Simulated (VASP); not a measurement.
# Fe2B: magnetic moments, functional by functional, part 2 of 2

Aim: the magnetic moments of Fe2B at several levels of theory. The starting structure is a measured crystal structure from the Crystallography Open Database. The reference starts from ferromagnetic moments.

VASP 6.6.1.

Results so far: PBEsol 1.92 μB on Fe; LDA 1.67 μB on Fe; PBE 1.97 μB on Fe.

The database entry behind the starting cell differs from later determinations by our own check (0.1 to 0.3 % short, probably kX units), so it need not match the best structure at ambient conditions.

## 5. Run with r2SCAN

Level of this step: r2SCAN, spin-polarised from a ferromagnetic start; plane waves and PAW (Fe, B) (VASP).

r2SCAN adds the kinetic-energy density, costs more than a GGA and is run with LASPH.

Contents of INCAR:

```
SYSTEM = Fe2B
PREC = Accurate
ENCUT = 400
EDIFF = 1E-06
NELM = 150
ISMEAR = 1
SIGMA = 0.15
LREAL = .FALSE.
ALGO = Normal
METAGGA = R2SCAN
LASPH = .TRUE.
NBANDS = 28
ISPIN = 2
MAGMOM = 3 3 3 3 0 0
LMAXMIX = 4
LORBIT = 11
LWAVE = .FALSE.
LCHARG = .FALSE.
KPAR = 4
```

Contents of POSCAR:

```
Fe2B
1.0
   -2.5495000000      2.5495000000      2.1200000000
    2.5495000000     -2.5495000000      2.1200000000
    2.5495000000      2.5495000000     -2.1200000000
Fe B
4 2
Direct
    0.6670000000      0.8330000000      0.5000000000
    0.8330000000      0.3330000000      0.1660000000
    0.3330000000      0.1670000000      0.5000000000
    0.1670000000      0.6670000000      0.8340000000
    0.2500000000      0.2500000000      0.0000000000
    0.7500000000      0.7500000000      0.0000000000
```

Contents of KPOINTS:

```
Automatic mesh
0
Gamma
10 10 10
0 0 0
```

PAW data sets: Fe and B (PBE family, release 64).

Launch:

```sh
$ mpirun -np 4 vasp_std
```

The log of the run:

```text
[banner, memory and clock lines left out]
running    4 mpi-ranks, on    1 nodes
[...]
[... a notice as in an earlier step ...]

 LDA part: xc-table for (None), standard interpolation
 POSCAR, INCAR and KPOINTS ok, starting setup
[...]
entering main loop
       N       E                     dE             d eps       ncg     rms          rms(c)
DAV:   1     0.230429824453E+03    0.23043E+03   -0.14546E+04 11424   0.147E+03
DAV:   2    -0.619333732255E+02   -0.29236E+03   -0.27721E+03 11428   0.349E+02
DAV:   3    -0.837740518540E+02   -0.21841E+02   -0.19980E+02 13148   0.118E+02
DAV:   4    -0.847599309436E+02   -0.98588E+00   -0.96714E+00 15176   0.241E+01
[...]
DAV:  18    -0.735618145787E+02    0.15061E-05   -0.53300E-07  6076   0.565E-03    0.133E-03
DAV:  19    -0.735618133998E+02    0.11789E-05   -0.74277E-08  5952   0.268E-03    0.509E-04
DAV:  20    -0.735618137159E+02   -0.31616E-06   -0.33620E-08  5912   0.176E-03
   1 F= -.73561814E+02 E0= -.73561395E+02  d E =-.125675E-02  mag=     9.2791
```

Wall time 3.3 min (4 MPI ranks of AMD EPYC 9R45, shared host); peak memory 1.1 GiB.

OUTCAR, selected parts (step 5):

```text
  Total       -0.4490281     -0.4490281     -0.4727799      0.0000000     -0.0000000      0.0000000
  in kB      -13.0520360    -13.0520360    -13.7424345      0.0000000     -0.0000000      0.0000000
  external PRESSURE =     -13.2821688 kB  Pullay stress =       0.0000000 kB

 POSITION                                       TOTAL-FORCE (eV/Angst)
 -----------------------------------------------------------------------------------
      1.69797      0.85153      2.12000        -0.031803      0.031803      0.000000
     -0.85153      1.69797      2.12000        -0.031803     -0.031803      0.000000
      0.85153      1.69797      0.00000         0.031803     -0.031803     -0.000000
      3.40103      0.85153      0.00000         0.031803      0.031803     -0.000000
      0.00000      0.00000      1.06000         0.000000      0.000000     -0.000000
      0.00000      0.00000      3.18000        -0.000000      0.000000     -0.000000
 -----------------------------------------------------------------------------------
    total drift:                               -0.000000     -0.000000      0.000000

  FREE ENERGIE OF THE ION-ELECTRON SYSTEM (eV)
  ---------------------------------------------------
  free  energy   TOTEN  =       -73.5618137159 eV

  energy  without entropy=      -73.5605569618  energy(sigma->0) =      -73.56139480

 magnetization (x)
# of ion       s       p       d       tot
------------------------------------------
    1        0.004  -0.042   2.493   2.455
    2        0.004  -0.042   2.493   2.455
    3        0.004  -0.042   2.493   2.455
    4        0.004  -0.042   2.493   2.455
    5       -0.035  -0.142   0.000  -0.177
    6       -0.035  -0.142   0.000  -0.177
--------------------------------------------------
tot         -0.054  -0.453   9.972   9.465

[... 2 parts as in an earlier step ...]

[... 1 further part left out ...]
[key lines of the parts left out:]
E-fermi :   7.1820
```

r2SCAN: the moments inside the Fe spheres have a mean size of 2.46 μB, and the cell carries 9.28 μB, with no gap.

## 6. Run with PBEsol + spin-orbit coupling

Spin-orbit coupling is switched on in this step. This run uses an 8×8×8 mesh.

Contents of INCAR:

```
SYSTEM = Fe2B
PREC = Accurate
ENCUT = 400
EDIFF = 1E-06
NELM = 150
ISMEAR = 1
SIGMA = 0.15
LREAL = .FALSE.
ALGO = Normal
GGA = PS
LNONCOLLINEAR = .TRUE.
MAGMOM = 0 0 3 0 0 3 0 0 3 0 0 3 0 0 0 0 0 0
NBANDS = 50
GGA_COMPAT = .FALSE.
LASPH = .TRUE.
LSORBIT = .TRUE.
LORBMOM = .TRUE.
ISYM = -1
LMAXMIX = 4
LORBIT = 11
LWAVE = .FALSE.
LCHARG = .FALSE.
KPAR = 4
```

POSCAR is that of step 5.

Contents of KPOINTS:

```
Automatic mesh
0
Gamma
8 8 8
0 0 0
```

Launch:

```sh
$ mpirun -np 4 vasp_ncl
```

The log of the run:

```text
[banner, memory and clock lines left out]
running    4 mpi-ranks, on    1 nodes
[...]
[... a notice as in an earlier step ...]

 LDA part: xc-table for (Slater+PW92), standard interpolation
 POSCAR, INCAR and KPOINTS ok, starting setup
[...]
entering main loop
       N       E                     dE             d eps       ncg     rms          rms(c)
DAV:   1     0.286741636068E+03    0.28674E+03   -0.13135E+04 51200   0.155E+03
DAV:   2    -0.242601254515E+02   -0.31100E+03   -0.29974E+03 51200   0.400E+02
DAV:   3    -0.584960207192E+02   -0.34236E+02   -0.31259E+02 67532   0.158E+02
DAV:   4    -0.611348400086E+02   -0.26388E+01   -0.24922E+01 78818   0.458E+01
[...]
DAV:  46    -0.518800533395E+02    0.22840E-06   -0.18092E-05 51626   0.314E-02    0.203E-03
DAV:  47    -0.518800530609E+02    0.27863E-06   -0.11025E-05 51786   0.242E-02    0.165E-03
DAV:  48    -0.518800529209E+02    0.13996E-06   -0.65269E-06 51770   0.187E-02
   1 F= -.51880053E+02 E0= -.51880685E+02  d E =0.189599E-02  mag=    -0.0005    -0.0011     7.3966
```

The job ended after 19 min (4 MPI ranks; peak memory 5 GiB).

From OUTCAR (step 6):

```text
  Total       -5.2232953     -5.2229347     -4.3378688      0.0000697      0.0006157      0.0004342
  in kB     -151.8270930   -151.8166109   -126.0901353      0.0020254      0.0178970      0.0126205
  external PRESSURE =    -143.2446131 kB  Pullay stress =       0.0000000 kB

 POSITION                                       TOTAL-FORCE (eV/Angst)
 -----------------------------------------------------------------------------------
      1.69797      0.85153      2.12000         0.028202     -0.028405     -0.000133
     -0.85153      1.69797      2.12000         0.029104      0.028399      0.000017
      0.85153      1.69797      0.00000        -0.028884      0.028689      0.000172
      3.40103      0.85153      0.00000        -0.028223     -0.028184     -0.000009
      0.00000      0.00000      1.06000        -0.000151     -0.000180     -0.000013
      0.00000      0.00000      3.18000        -0.000048     -0.000319     -0.000034
 -----------------------------------------------------------------------------------
    total drift:                                0.000190      0.001395      0.000440

  FREE ENERGIE OF THE ION-ELECTRON SYSTEM (eV)
  ---------------------------------------------------
  free  energy   TOTEN  =       -51.8800529209 eV

  energy  without entropy=      -51.8819489063  energy(sigma->0) =      -51.88068492

 magnetization (x)
# of ion       s       p       d       tot
------------------------------------------
    1       -0.000  -0.000  -0.000  -0.000
    2       -0.000  -0.000  -0.000  -0.000
    3       -0.000  -0.000  -0.000  -0.000
    4       -0.000  -0.000  -0.000  -0.000
    5        0.000   0.000   0.000   0.000
    6        0.000   0.000   0.000   0.000
--------------------------------------------------
tot         -0.000  -0.000  -0.001  -0.001

 magnetization (y)
# of ion       s       p       d       tot
------------------------------------------
    1        0.000   0.000  -0.000  -0.000
    2       -0.000  -0.000  -0.000  -0.000
    3        0.000   0.000  -0.000  -0.000
    4       -0.000  -0.000  -0.000  -0.000
    5        0.000   0.000   0.000   0.000
    6        0.000   0.000   0.000   0.000
--------------------------------------------------
tot          0.000   0.000  -0.001  -0.001

 magnetization (z)
# of ion       s       p       d       tot
------------------------------------------
    1       -0.003  -0.026   1.937   1.907
    2       -0.003  -0.026   1.937   1.908
    3       -0.003  -0.026   1.937   1.908
    4       -0.003  -0.026   1.937   1.907
    5       -0.025  -0.094   0.000  -0.118
    6       -0.024  -0.094   0.000  -0.118
--------------------------------------------------
tot         -0.062  -0.292   7.748   7.394

[... 1 part as in an earlier step ...]

[... 2 further parts left out ...]
[key lines of the parts left out:]
E-fermi :   6.8843
```

PBEsol + spin-orbit coupling: the moments inside the Fe spheres have a mean size of 1.91 μB, and the cell carries 7.40 μB, with no gap.

## 7. Run with HSE06

HSE06 mixes in a quarter of exact exchange at short range, at far higher cost; in semiconductors this cures much of the gap error, while metals seldom gain. This run uses a 6×6×6 mesh. Its starting orbitals come from a semilocal run on the same mesh, not shown.

Contents of INCAR:

```
SYSTEM = Fe2B
PREC = Accurate
ENCUT = 400
EDIFF = 1E-06
NELM = 150
ISMEAR = 1
SIGMA = 0.15
LREAL = .FALSE.
ALGO = Normal
LHFCALC = .TRUE.
AEXX = 0.25
GGA = PE
HFSCREEN = 0.2
LASPH = .TRUE.
NBANDS = 28
ISPIN = 2
MAGMOM = 3 3 3 3 0 0
LMAXMIX = 4
PRECFOCK = Fast
LORBIT = 11
LWAVE = .FALSE.
LCHARG = .FALSE.
KPAR = 4
```

POSCAR is that of step 6.

Contents of KPOINTS:

```
Automatic mesh
0
Gamma
6 6 6
0 0 0
```

Launch:

```sh
$ mpirun -np 4 vasp_std
```

The log of the run:

```text
[banner, memory and clock lines left out]
running    4 mpi-ranks, on    1 nodes
[...]
LDA part: xc-table for (Slater+PW92), standard interpolation
 found WAVECAR, reading the header
 POSCAR, INCAR and KPOINTS ok, starting setup
[...]
reading WAVECAR
 the WAVECAR file was read successfully
 initial charge from wavefunction
 entering main loop
       N       E                     dE             d eps       ncg     rms          rms(c)
DAV:   1    -0.605219103999E+02   -0.60522E+02   -0.19779E+00  4472   0.208E+01    0.860E+00
DAV:   2    -0.616690879812E+02   -0.11472E+01   -0.15226E+00  4452   0.163E+01    0.561E+00
DAV:   3    -0.619029614136E+02   -0.23387E+00   -0.40890E-01  5064   0.672E+00    0.467E+00
DAV:   4    -0.619439221636E+02   -0.40961E-01   -0.76691E-02  5124   0.310E+00    0.330E+00
DAV:   5    -0.619508111315E+02   -0.68890E-02   -0.18146E-02  4636   0.128E+00    0.217E+00
DAV:   6    -0.619519708799E+02   -0.11597E-02   -0.35407E-03  4620   0.549E-01    0.136E+00
```

The job ended after 53 min (4 MPI ranks).

The run was stopped at its time limit.

## 8. Run with PBEsol from an antiferromagnetic start

Contents of INCAR:

```
SYSTEM = Fe2B
PREC = Accurate
ENCUT = 400
EDIFF = 1E-06
NELM = 150
ISMEAR = 1
SIGMA = 0.15
LREAL = .FALSE.
ALGO = Normal
GGA = PS
NBANDS = 28
ISPIN = 2
MAGMOM = 3 -3 3 -3 0 0
LMAXMIX = 4
LORBIT = 11
LWAVE = .FALSE.
LCHARG = .FALSE.
KPAR = 4
```

POSCAR is that of step 7.

Contents of KPOINTS:

```
Automatic mesh
0
Gamma
10 10 10
0 0 0
```

Launch:

```sh
$ mpirun -np 4 vasp_std
```

The log of the run:

```text
[... set-up lines as in an earlier step ...]
 entering main loop
       N       E                     dE             d eps       ncg     rms          rms(c)
DAV:   1     0.241673776215E+03    0.24167E+03   -0.13354E+04 11424   0.136E+03
DAV:   2    -0.404001551006E+02   -0.28207E+03   -0.27005E+03 11424   0.339E+02
DAV:   3    -0.606064921931E+02   -0.20206E+02   -0.18871E+02 13544   0.111E+02
DAV:   4    -0.615461247036E+02   -0.93963E+00   -0.92167E+00 15308   0.233E+01
[...]
DAV:  13    -0.512126177523E+02   -0.25342E-05   -0.43037E-05 18220   0.702E-02    0.145E-02
DAV:  14    -0.512126166573E+02    0.10951E-05   -0.78733E-06 12420   0.354E-02    0.603E-03
DAV:  15    -0.512126165001E+02    0.15719E-06   -0.87277E-07  6312   0.705E-03
   1 F= -.51212617E+02 E0= -.51212909E+02  d E =0.877696E-03  mag=    -0.0000
```

Wall time 40 s (4 MPI ranks); peak memory 1.1 GiB; 2.6 min of CPU time.

Parts of OUTCAR (step 8):

```text
  Total       -5.4987710     -5.4987710     -6.1648990      0.0000000      0.0000000      0.0000000
  in kB     -159.8344281   -159.8344281   -179.1969707      0.0000000      0.0000000      0.0000000
  external PRESSURE =    -166.2886089 kB  Pullay stress =       0.0000000 kB

 POSITION                                       TOTAL-FORCE (eV/Angst)
 -----------------------------------------------------------------------------------
      1.69797      0.85153      2.12000        -0.077202      0.077202     -0.000000
     -0.85153      1.69797      2.12000        -0.077202     -0.077202      0.000000
      0.85153      1.69797      0.00000         0.077202     -0.077202      0.000000
      3.40103      0.85153      0.00000         0.077202      0.077202     -0.000000
      0.00000      0.00000      1.06000         0.000000      0.000000     -0.000000
      0.00000      0.00000      3.18000         0.000000      0.000000     -0.000000
 -----------------------------------------------------------------------------------
    total drift:                               -0.000000     -0.000000      0.000000

  FREE ENERGIE OF THE ION-ELECTRON SYSTEM (eV)
  ---------------------------------------------------
  free  energy   TOTEN  =       -51.2126165001 eV

  energy  without entropy=      -51.2134941960  energy(sigma->0) =      -51.21290907

 magnetization (x)
# of ion       s       p       d       tot
------------------------------------------
    1        0.006   0.017   1.578   1.601
    2       -0.006  -0.017  -1.578  -1.601
    3        0.006   0.017   1.578   1.601
    4       -0.006  -0.017  -1.578  -1.601
    5        0.000   0.000   0.000   0.000
    6        0.000   0.000   0.000   0.000
--------------------------------------------------
tot          0.000   0.000  -0.000  -0.000

[... 2 parts as in an earlier step ...]

[... 1 further part left out ...]
[key lines of the parts left out:]
E-fermi :   6.8939
```

PBEsol from an antiferromagnetic start: the moments inside the Fe spheres have a mean size of 1.60 μB, and the cell carries 0.00 μB, with no gap. Against the ferromagnetic start the energy is +106.3 meV an atom.

## 9. Comparison

```
                                   run            ended  mean size of the moment on Fe (μB)  cell (μB)  gap on the mesh (eV)  core minutes
                                PBEsol        converged                                1.92       7.43                  none           2.6
                                   LDA        converged                                1.67       6.55                  none          2.47
                                   PBE        converged                                1.97       7.61                  none          2.53
                                r2SCAN        converged                                2.46       9.28                  none          13.1
          PBEsol + spin-orbit coupling        converged                                1.91        7.4                  none          76.6
                                 HSE06  cut off by time                                   -          -                     -         210.0
PBEsol from an antiferromagnetic start        converged                                 1.6        0.0                  none          2.67
```

Core minutes are wall time times ranks of the run shown, on a shared host.

## 10. What came out

```yaml
mean_size_of_the_moment_on_fe_pbesol: 1.92 μB
mean_size_of_the_moment_on_fe_lda: 1.67 μB
mean_size_of_the_moment_on_fe_pbe: 1.97 μB
mean_size_of_the_moment_on_fe_r2scan: 2.46 μB
mean_size_of_the_moment_on_fe_pbesol_spin_orbit_coupling: 1.91 μB
mean_size_of_the_moment_on_fe_pbesol_from_an_antiferromagnetic_start: 1.60 μB
```

From the same magnetic start, the Fe moment of Fe2B lies between 1.67 μB (LDA) and 2.46 μB (r2SCAN). With PBEsol the ferromagnetic start ends lower, by 106.3 meV an atom. LASPH is on in some of these runs and off in others, which adds a little to the differences. Not all runs use one mesh, which bears on small differences. Orbital moments aren't included. Moments are counted inside the PAW spheres, so the part between the atoms is missing from them. The magnetic order was set by hand and not searched for; longer or canted orders weren't tried. The orders are compared on one fixed geometry, and relaxing each could change the distance or its sign. No result to use came from HSE06. Further runs on this material are not shown.

[Lines on the potential files, build, host, timing and source positions are cut from VASP's logs without a mark.]

[Logs are printed without paths, hosts, clocks, repeated set-up lines and the standing remarks that a program may print on its own settings, such as how far it seeks lower states.]

[Hosts, paths, dates, database ids (printed as entryN), source tags and the programs' standing remarks are cut or masked in the printed files.]
